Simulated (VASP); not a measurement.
# RbLuSe2 (R-3m) in VASP: further runs, part 2 of 2

VASP 6.6.1. Earlier steps stand in the parts before.

### Step 3. Electric field gradients, PBEsol (equal xx and yy strain of +1 %)

Contents of INCAR:

```
SYSTEM = RbLuSe2
PREC = Accurate ; ENCUT = 520
EDIFF = 1E-8 ; ISMEAR = -1
SIGMA = 0.03 ; LREAL = .FALSE.
LASPH = .TRUE. ; NELM = 60
ALGO = Normal ; ISIF = 2
LWAVE = .FALSE. ; LCHARG = .FALSE.
GGA = PS ; LEFG = .TRUE.
NBANDS = 31
```

Contents of KPOINTS:

```
regular mesh
0
G
  7 7 7
  0 0 0
```

Contents of POSCAR:

```
RbLuSe2
1.0
    2.0853480273      1.2039762449      7.8713300000
   -2.0853480273      1.2039762449      7.8713300000
    0.0000000000     -2.4079524898      7.8713300000
Rb Lu Se
1 1 2
Direct
    0.0000000000      0.0000000000      0.0000000000
    0.5000000000      0.5000000000      0.5000000000
    0.2317900000      0.2317900000      0.2317900000
    0.7682100000      0.7682100000      0.7682100000
```

Potentials or basis: VASP PAW PBE potentials, release 64 (Rb_sv, Lu, Se).

Started as:

```console
cat potpaw_PBE.64/Rb_sv/POTCAR potpaw_PBE.64/Lu/POTCAR potpaw_PBE.64/Se/POTCAR > POTCAR
mpirun -np 1 vasp_std > vasp.out
```

OUTCAR:

```text
SYSTEM = RbLuSe2
   PREC = Accurate
   ENCUT = 520
   EDIFF = 1E-8
   ISMEAR = -1
   LREAL = .FALSE.
   LASPH = .TRUE.
   NELM = 60
   ISIF = 2
   GGA = PS

 ion  position               nearest neighbor table
   1  0.000  0.000  0.000-   4 3.40   3 3.40   4 3.40   4 3.40   3 3.40   3 3.40   2 4.61   2 4.61
                             2 4.61   2 4.61   2 4.61   2 4.61
   2  0.500  0.500  0.500-   3 2.86   4 2.86   3 2.86   3 2.86   4 2.86   4 2.86   1 4.61   1 4.61
                             1 4.61   1 4.61   1 4.61   1 4.61
   3  0.232  0.232  0.232-   2 2.86   2 2.86   2 2.86   1 3.40   1 3.40   1 3.40
   4  0.768  0.768  0.768-   2 2.86   2 2.86   2 2.86   1 3.40   1 3.40   1 3.40

  LATTYP: Found a trigonal (rhomboedric) cell.
 ALAT       =     8.2314076052
 COS(alpha) =     0.8716372918

  Lattice vectors:

 A1 = (   2.0853480273,   1.2039762449,   7.8713300000)
 A2 = (  -2.0853480273,   1.2039762449,   7.8713300000)
[... 1026 lines left out ...]
      0.00000      0.00000      0.00000         0.000000     -0.000000      0.000000
      0.00000      0.00000     11.80700         0.000000      0.000000      0.000000
      0.00000      0.00000      5.47349         0.000000      0.000000     -0.224216
      0.00000      0.00000     18.14050         0.000000      0.000000      0.224216
 -----------------------------------------------------------------------------------
    total drift:                               -0.000000      0.000000     -0.000000

  FREE ENERGIE OF THE ION-ELECTRON SYSTEM (eV)
  ---------------------------------------------------
  free  energy   TOTEN  =       -20.3788033677 eV

  energy  without entropy=      -20.3788033677  energy(sigma->0) =      -20.37880337

 Electric field gradients (V/A^2)
---------------------------------------------------------------------
 ion       V_xx      V_yy      V_zz      V_xy      V_xz      V_yz
---------------------------------------------------------------------
   1      20.844    20.844   -41.687     0.000     0.000    -0.000
   2     -11.259   -11.259    22.519     0.000    -0.000    -0.000
   3       5.856     5.856   -11.712    -0.000    -0.000    -0.000
   4       5.856     5.856   -11.712     0.000     0.000    -0.000
---------------------------------------------------------------------

 Electric field gradients after diagonalization (V/A^2)
 (convention: |V_zz| > |V_xx| > |V_yy|)
----------------------------------------------------------------------
 ion       V_xx      V_yy      V_zz     asymmetry (V_yy - V_xx)/ V_zz
----------------------------------------------------------------------
   1      20.844    20.844   -41.687       0.000
   2     -11.259   -11.259    22.519       0.000
   3       5.856     5.856   -11.712       0.000
   4       5.856     5.856   -11.712       0.000
----------------------------------------------------------------------

           NMR quadrupolar parameters

 Cq : quadrupolar parameter    Cq=e*Q*V_zz/h
 eta: asymmetry parameters     (V_yy - V_xx)/ V_zz
 Q  : nuclear electric quadrupole moment in mb (millibarn)
----------------------------------------------------------------------
 ion       Cq(MHz)       eta       Q (mb)
----------------------------------------------------------------------
   1      -0.101       0.000       1.000
   2       0.054       0.000       1.000
   3      -0.028       0.000       1.000
   4      -0.028       0.000       1.000
----------------------------------------------------------------------
```

OSZICAR:

```text
N       E                     dE             d eps       ncg     rms          rms(c)
DAV:   1     0.319876558088E+03    0.31988E+03   -0.19114E+04  3981   0.370E+03
DAV:   2     0.201251889980E+02   -0.29975E+03   -0.28187E+03  3480   0.621E+02
DAV:   3    -0.181008421619E+02   -0.38226E+02   -0.37617E+02  3513   0.118E+02
[... 10 lines left out ...]
DAV:  14    -0.203788033139E+02    0.10418E-06   -0.16691E-06  3884   0.947E-03    0.325E-03
DAV:  15    -0.203788034058E+02   -0.91863E-07   -0.94558E-07  3591   0.840E-03    0.112E-03
DAV:  16    -0.203788033208E+02    0.84994E-07   -0.22159E-07  3576   0.448E-03    0.515E-04
DAV:  17    -0.203788033462E+02   -0.25471E-07   -0.30058E-08  3431   0.941E-04    0.270E-04
DAV:  18    -0.203788033668E+02   -0.20600E-07   -0.35624E-09  2023   0.775E-04    0.885E-05
DAV:  19    -0.203788033677E+02   -0.87311E-09   -0.10598E-09  1875   0.419E-04
   1 F= -.20378803E+02 E0= -.20378803E+02  d E =-.172471E-11
```

It took 11 min on 1 thread of Intel Xeon Platinum 8488C (Sapphire Rapids), shared host; peak memory 0.66 GiB.

What came out:

```
Free energy                             : -20.3788 eV
Pressure                                : -1.8 GPa
Largest force                           : 0.224 eV/Å
Band gap on the k mesh                  : 1.92 eV (least direct gap 2.52 eV)
Largest electric field gradient by atom : Rb -41.7; Lu +22.5; Se -11.7 V/Å²
```

Forces in eV/Å, atoms in the order of the input:
```
Rb   0.000  0.000  0.000
Lu   0.000  0.000  0.000
Se   0.000  0.000 -0.224
Se   0.000  0.000  0.224
```

Levels at points of the mesh, in eV from the valence-band top:
| k point | band 19 | band 20 | band 21 | band 22 | band 23 | band 24 | band 25 | band 26 | band 27 | band 28 |
| --- | --- | --- | --- | --- | --- | --- | --- | --- | --- | --- |
| (0.00, 0.00, 0.00) | -1.63 | -1.63 | -0.30 | 0.00 | 0.00 | 2.52 | 3.01 | 3.17 | 3.17 | 4.73 |

Electric field gradients, principal values (V/Å²):
| atom | least | middle | greatest (by size) |
| --- | --- | --- | --- |
| 1 Rb | 20.844 | 20.844 | -41.687 |
| 2 Lu | -11.259 | -11.259 | 22.519 |
| 3 Se | 5.856 | 5.856 | -11.712 |
| 4 Se | 5.856 | 5.856 | -11.712 |

Caveat: the cell differs from its parent crystal (equal xx and yy strain of +1 %); without QUAD_EFG the Cq values of the log hold for a quadrupole moment of 1 mb, not for the nuclei; the PAW data sets were made with another functional, which shifts forces and pressure a little; spin-orbit coupling is left out, which moves the levels of the heavy elements.
